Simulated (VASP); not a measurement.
# Zr2Ga6F in VASP: single point with PBE

Aim: the single point of Zr2Ga6F with PBE.

Everything below comes from runs of VASP 6.6.1. Logs are shortened: lines on timing, memory, paths and dates and some standing lists are left out, and cuts for length are marked.

## (1) The cell of the first run

The cell holds a slab with vacuum, 9 atoms: a = 3.917 Å, b = 3.917 Å, c = 25.885 Å, α = 90.00°, β = 90.00°, γ = 90.00°.

## (2) Single point, PBE

Contents of INCAR:

```
  PREC = Accurate
  ENCUT = 520
  EDIFF = 1E-6
  ISMEAR = 0
  SIGMA = 0.1
  LREAL = F
  LASPH = T
  NELM = 100
  ALGO = Normal
  ISIF = 2
  LWAVE = F
  LCHARG = F
  LDIPOL = T
  IDIPOL = 3
  DIPOL = 0.5 0.5 0.481
  GGA = PE
  NBANDS = 64
  LUSENCCL = F
```

Contents of KPOINTS:

```
regular mesh
0
Gamma
  7 7 1
```

Contents of POSCAR:

```
Zr2Ga6F
1.0
    3.9167507390      0.0000000000      0.0000000000
    0.0000000000      3.9167507390      0.0000000000
    0.0000000000      0.0000000000     25.8850473155
Ga Zr F
6 2 1
Direct
    0.5000000000      0.0000000000      0.3283749068
    0.0000000000      0.5000000000      0.3283749068
    0.0000000000      0.0000000000      0.4170367410
    0.0000000000      0.5000000000      0.5048051891
    0.5000000000      0.0000000000      0.5024547001
    0.5000000000      0.5000000000      0.5772463738
    0.5000000000      0.5000000000      0.4170367410
    0.0000000000      0.0000000000      0.6009285691
    0.0000000000      0.5000000000      0.6507828734
```

Potentials or basis: VASP PAW PBE potentials, release 64 (Ga_d, Zr_sv, F).

Started as:

```
$ cat potpaw_PBE.64/Ga_d/POTCAR potpaw_PBE.64/Zr_sv/POTCAR potpaw_PBE.64/F/POTCAR > POTCAR
$ mpirun -np 1 vasp_std > vasp.out
```

OUTCAR:

```text
PREC = Accurate
   ENCUT = 520
   EDIFF = 1E-6
   ISMEAR = 0
   LREAL = F
   LASPH = T
   NELM = 100
   ISIF = 2
   GGA = PE

 ion  position               nearest neighbor table
   1  0.500  0.000  0.328-   2 2.77   2 2.77   2 2.77   2 2.77   7 3.02   7 3.02
   2  0.000  0.500  0.328-   1 2.77   1 2.77   1 2.77   1 2.77   7 3.02   7 3.02
   3  0.000  0.000  0.417-   7 2.77   7 2.77   7 2.77   7 2.77
   4  0.000  0.500  0.505-   6 2.71   6 2.71   5 2.77   5 2.77   5 2.77   5 2.77   7 3.00   7 3.00
                             8 3.17   8 3.17
   5  0.500  0.000  0.502-   6 2.75   6 2.75   4 2.77   4 2.77   4 2.77   4 2.77   7 2.95   7 2.95
                             8 3.21   8 3.21
   6  0.500  0.500  0.577-   4 2.71   4 2.71   5 2.75   5 2.75   8 2.84   8 2.84   8 2.84   8 2.84

   7  0.500  0.500  0.417-   3 2.77   3 2.77   3 2.77   3 2.77   5 2.95   5 2.95   4 3.00   4 3.00
                             2 3.02   1 3.02   2 3.02   1 3.02
   8  0.000  0.000  0.601-   9 2.35   9 2.35   6 2.84   6 2.84   6 2.84   6 2.84   4 3.17   4 3.17
                             5 3.21   5 3.21
   9  0.000  0.500  0.651-   8 2.35   8 2.35

  LATTYP: Found a simple tetragonal cell.
 ALAT       =     3.9167507390
 C/A-ratio  =     6.6088063909

  Lattice vectors:

 A1 = (   3.9167507390,   0.0000000000,   0.0000000000)
 A2 = (   0.0000000000,   3.9167507390,   0.0000000000)
 A3 = (   0.0000000000,   0.0000000000,  25.8850473155)

Analysis of symmetry for initial positions (statically):
=====================================================================
 Subroutine PRICEL returns:
 Original cell was already a primitive cell.

 Routine SETGRP: Setting up the symmetry group for a
 simple tetragonal supercell.

 Subroutine GETGRP returns: Found  4 space group operations
 (whereof  4 operations were pure point group operations)
 out of a pool of 16 trial point group operations.

The static configuration has the point symmetry C_2v.

Analysis of symmetry for dynamics (positions and initial velocities):
=====================================================================
 Subroutine PRICEL returns:
 Original cell was already a primitive cell.

 Routine SETGRP: Setting up the symmetry group for a
 simple tetragonal supercell.

 Subroutine GETGRP returns: Found  4 space group operations
 (whereof  4 operations were pure point group operations)
 out of a pool of 16 trial point group operations.

The dynamic configuration has the point symmetry C_2v.

 Subroutine INISYM returns: Found  4 space group operations
 (whereof  4 operations are pure point group operations),
 and found     1 'primitive' translations

----------------------------------------------------------------------------------------

                                     Primitive cell

  volume of cell :     397.1009

  direct lattice vectors                    reciprocal lattice vectors
     3.916750739  0.000000000  0.000000000     0.255313669  0.000000000  0.000000000
     0.000000000  3.916750739  0.000000000     0.000000000  0.255313669  0.000000000
     0.000000000  0.000000000 25.885047315     0.000000000  0.000000000  0.038632342

  length of vectors
     3.916750739  3.916750739 25.885047315     0.255313669  0.255313669  0.038632342

  position of ions in fractional coordinates (direct lattice)
     0.500000000  0.000000000  0.328374907
     0.000000000  0.500000000  0.328374907
     0.000000000  0.000000000  0.417036741
     0.000000000  0.500000000  0.504805189
     0.500000000  0.000000000  0.502454700
     0.500000000  0.500000000  0.577246374
     0.500000000  0.500000000  0.417036741
     0.000000000  0.000000000  0.600928569
     0.000000000  0.500000000  0.650782873

  ion indices of the primitive-cell ions
   primitive index   ion index
                 1           1
                 2           2
                 3           3
                 4           4
                 5           5
                 6           6
                 7           7
                 8           8
                 9           9

----------------------------------------------------------------------------------------

 KPOINTS: regular mesh

Automatic generation of k-mesh.
 Grid dimensions read from file:
 generate k-points for:    7    7    1

 Generating k-lattice:

  Cartesian coordinates                     Fractional coordinates (reciprocal lattice)
     0.036473381  0.000000000  0.000000000     0.142857143  0.000000000  0.000000000
     0.000000000  0.036473381  0.000000000     0.000000000  0.142857143  0.000000000
     0.000000000  0.000000000  0.038632342     0.000000000  0.000000000  1.000000000

  Length of vectors
     0.036473381  0.036473381  0.038632342

  Shift w.r.t. Gamma in fractional coordinates (k-lattice)
     0.000000000  0.000000000  0.000000000

 Subroutine IBZKPT returns following result:
 ===========================================

 Found     16 irreducible k-points:

 Following reciprocal coordinates:
            Coordinates               Weight
  0.000000  0.000000  0.000000      1.000000
  0.142857  0.000000  0.000000      2.000000
  0.000000  0.142857  0.000000      2.000000
  0.285714  0.000000  0.000000      2.000000
  0.000000  0.285714  0.000000      2.000000
  0.428571  0.000000  0.000000      2.000000
[... 8 lines left out ...]
 -0.285714  0.428571  0.000000      4.000000
  0.428571  0.428571  0.000000      4.000000
   k-points           NKPTS =     16   k-points in BZ     NKDIM =     16   number of bands    NBANDS=     64
   number of dos      NEDOS =    301   number of ions     NIONS =      9
   total plane-waves  NPLWV = 176400
   dimension x,y,z NGX =    30 NGY =   30 NGZ =  196
   dimension x,y,z NGXF=    60 NGYF=   60 NGZF=  392
   ions per type =               6   2   1
   NGX,Y,Z   is equivalent  to a cutoff of  12.73, 12.73, 12.59 a.u.
   NGXF,Y,Z  is equivalent  to a cutoff of  25.47, 25.47, 25.18 a.u.
 SYSTEM =  unknown system
   PREC   = accura    normal or accurate (medium, high low for compatibility)
   ISTART =      0    job   : 0-new  1-cont  2-samecut
   ICHARG =      2    charge: 1-file 2-atom 10-const
   ISPIN  =      1    spin polarized calculation?
   LNONCOLLINEAR =      F non collinear calculations
   LSORBIT =      F    spin-orbit coupling
   LASPH  =      T    aspherical Exc in radial PAW
   ENCUT  =  520.0 eV  38.22 Ry    6.18 a.u.   7.28  7.28 48.13*2*pi/ulx,y,z
   NELM   =    100;   NELMIN=  2; NELMDL= -5     # of ELM steps
   EDIFF  = 0.1E-05   stopping-criterion for ELM
   LREAL  =      F    real-space projection
   EDIFFG = 0.1E-04   stopping-criterion for IOM
   NSW    =      0    number of steps for IOM
   IBRION =     -1    ionic relax: 0-MD 1-quasi-New 2-CG
   NFREE  =      0    steps in history (QN), initial steepest desc. (CG)
   ISIF   =      2    stress and relaxation
   ISYM   =      2    0-nonsym 1-usesym 2-fastsym
   POTIM  = 0.5000    time-step for ionic-motion
   TEBEG  =    0.0;   TEEND  =   0.0 temperature during run
   PSTRESS=    0.0 pullay stress
   NELECT =     109.0000    total number of electrons
   NUPDOWN=      -1.0000    fix difference up-down
   EMIN   =  10.00;   EMAX   =-10.00  energy-range for DOS
   EFERMI =   0.00;   METHOD = LEGACY
   ISMEAR =     0;   SIGMA  =   0.10  broadening in eV -4-tet -1-fermi 0-gaus
   EFERMI_NEDOS =   21; number of points for ismear=-14 and -15
   IALGO  =     38    algorithm
   IMIX   =      4    mixing-type and parameters
     AMIX     =   0.40;   BMIX     =  1.00
     AMIX_MAG =   1.60;   BMIX_MAG =  1.00
  volume/ion in A,a.u.               =      44.12       297.75
  Fermi-wavevector in a.u.,A,eV,Ry     =   1.063939  2.010553 15.401334  1.131966
  Thomas-Fermi vector in A             =   2.199441
   LORBIT       =      0    0 simple, 1 ext, 2 COOP (PROOUT), +10 PAW based schemes
   GGA     = PE    functional components
   LHFCALC =     F    Hartree Fock is set to
   AEXX    =    0.0000 exact exchange contribution
   IVDW    =     0    specifies the selected vdW correction
   LEPSILON=     F    determine dielectric tensor
   LRPA    =     F    only Hartree local field effects (RPA)
 non-spin polarized calculation
 Gauss-broadening in eV      SIGMA  =   0.10
  energy-cutoff  :      520.00
  volume of cell :      397.10
 maximum number of plane-waves:     10719
 NGX is ok and might be reduce to    30
   NGX = 15   NGY = 15   NGZ = 97

 dipolmoment           0.000000      0.000000      0.053563 electrons x Angstroem

 number of electron     108.9999932 magnetization

 dipolmoment           0.000000      0.000000     -0.010072 electrons x Angstroem

 Free energy of the ion-electron system (eV)
  ---------------------------------------------------
  ext. energy  EPLUGINS =         0.00000000
  ---------------------------------------------------
  free energy    TOTEN  =       -41.21416354 eV

  energy without entropy =      -41.18475118  energy(sigma->0) =      -41.19945736

 E-fermi :   0.1673     XC(G=0):  -4.9834

 val. band max:        0.1308868978   @ k =   0.2857   0.1429   0.0000
 cond. band min:       0.1792168556   @ k =   0.0000   0.2857   0.0000
 fundamental gap:      0.0483299577
 Fermi energy:         0.1672559430

 k-point     1 :       0.0000    0.0000    0.0000
  band No.  band energies     occupation
      1     -49.8042      2.00000
      2     -48.6993      2.00000
      3     -27.9454      2.00000
      4     -27.8374      2.00000
      5     -27.6644      2.00000
      6     -26.8114      2.00000
[... 56 lines left out ...]
     63       3.2118      0.00000
     64       3.6143      0.00000

 k-point     2 :       0.1429    0.0000    0.0000
  band No.  band energies     occupation
      1     -49.8035      2.00000
      2     -48.6985      2.00000
      3     -27.9439      2.00000
      4     -27.8366      2.00000
      5     -27.6791      2.00000
      6     -26.8095      2.00000
[... 56 lines left out ...]
     63       3.1550      0.00000
     64       3.5816      0.00000

 k-point     3 :       0.0000    0.1429    0.0000
  band No.  band energies     occupation
      1     -49.8033      2.00000
      2     -48.6985      2.00000
      3     -27.9499      2.00000
      4     -27.8651      2.00000
      5     -27.6633      2.00000
      6     -26.8095      2.00000
[... 860 lines left out ...]
     63       2.9288      0.00000
     64       3.3467      0.00000

 k-point    16 :       0.4286    0.4286    0.0000
  band No.  band energies     occupation
      1     -49.7965      2.00000
      2     -48.6916      2.00000
      3     -28.0411      2.00000
      4     -27.8782      2.00000
      5     -27.7255      2.00000
      6     -26.8439      2.00000
[... 56 lines left out ...]
     63       2.9794      0.00000
     64       3.1906      0.00000

------------------------ aborting loop because EDIFF is reached ----------------------------------------

 vacuum level on the upper side and lower side of the slab       (xc-potential included)        -0.183        -0.047

  FORCE on cell =-STRESS in cart. coord.  units (eV):
  Direction    XX          YY          ZZ          XY          YZ          ZX
  --------------------------------------------------------------------------------------
  -------------------------------------------------------------------------------------
  Total        0.7939068     -3.7492802      0.1339654      0.0000000      0.0000000      0.0000000
  in kB        3.2031646    -15.1271688      0.5405082      0.0000000      0.0000000      0.0000000
  external PRESSURE =      -3.7944987 kB  Pullay stress =       0.0000000 kB

 VOLUME and BASIS-vectors are now :
 -----------------------------------------------------------------------------
  energy-cutoff  :      520.00
  volume of cell :      397.10
      direct lattice vectors                 reciprocal lattice vectors
     3.916750739  0.000000000  0.000000000     0.255313669  0.000000000  0.000000000
     0.000000000  3.916750739  0.000000000     0.000000000  0.255313669  0.000000000
     0.000000000  0.000000000 25.885047315     0.000000000  0.000000000  0.038632342

 POSITION                                       TOTAL-FORCE (eV/Angst)
 -----------------------------------------------------------------------------------
      1.95838      0.00000      8.50000         0.000000      0.000000     -0.032768
      0.00000      1.95838      8.50000         0.000000      0.000000     -0.009994
      0.00000      0.00000     10.79502         0.000000      0.000000     -0.541547
      0.00000      1.95838     13.06691         0.000000      0.000000      0.000009
      1.95838      0.00000     13.00606         0.000000      0.000000      0.001291
      1.95838      1.95838     14.94205         0.000000      0.000000      0.008045
      1.95838      1.95838     10.79502         0.000000      0.000000      0.563531
      0.00000      0.00000     15.55506         0.000000      0.000000     -0.001388
      0.00000      1.95838     16.84555         0.000000      0.000000      0.012822
 -----------------------------------------------------------------------------------
    total drift:                                0.000000     -0.000000      0.001061

  FREE ENERGIE OF THE ION-ELECTRON SYSTEM (eV)
  ---------------------------------------------------
  free  energy   TOTEN  =       -41.2141635399 eV

  energy  without entropy=      -41.1847511835  energy(sigma->0) =      -41.19945736

 vacuum level on the upper side and lower side of the slab         4.427         4.571
```

Run time: 3.7 min. Hardware: 1 × NVIDIA H100 80GB with 1 thread of AMD EPYC 7R13 (Zen 3), shared host; peak memory 1.6 GiB.

What came out:

| Quantity | Value |
| --- | --- |
| Free energy | -41.2142 eV |
| Largest force | 0.564 eV/Å |
| Band gap on the k mesh | zero (an odd number of electrons rules out a gap without spin polarisation) |

Forces on the atoms (eV/Å):
```
Ga   0.000  0.000 -0.033
Ga   0.000  0.000 -0.010
Ga   0.000  0.000 -0.542
Ga   0.000  0.000  0.000
Ga   0.000  0.000  0.001
Ga   0.000  0.000  0.008
Zr   0.000  0.000  0.564
Zr   0.000  0.000 -0.001
F    0.000  0.000  0.013
```

Caveat: an odd number of electrons without spin polarisation forces a metal; a magnetic or distorted state may lie lower.
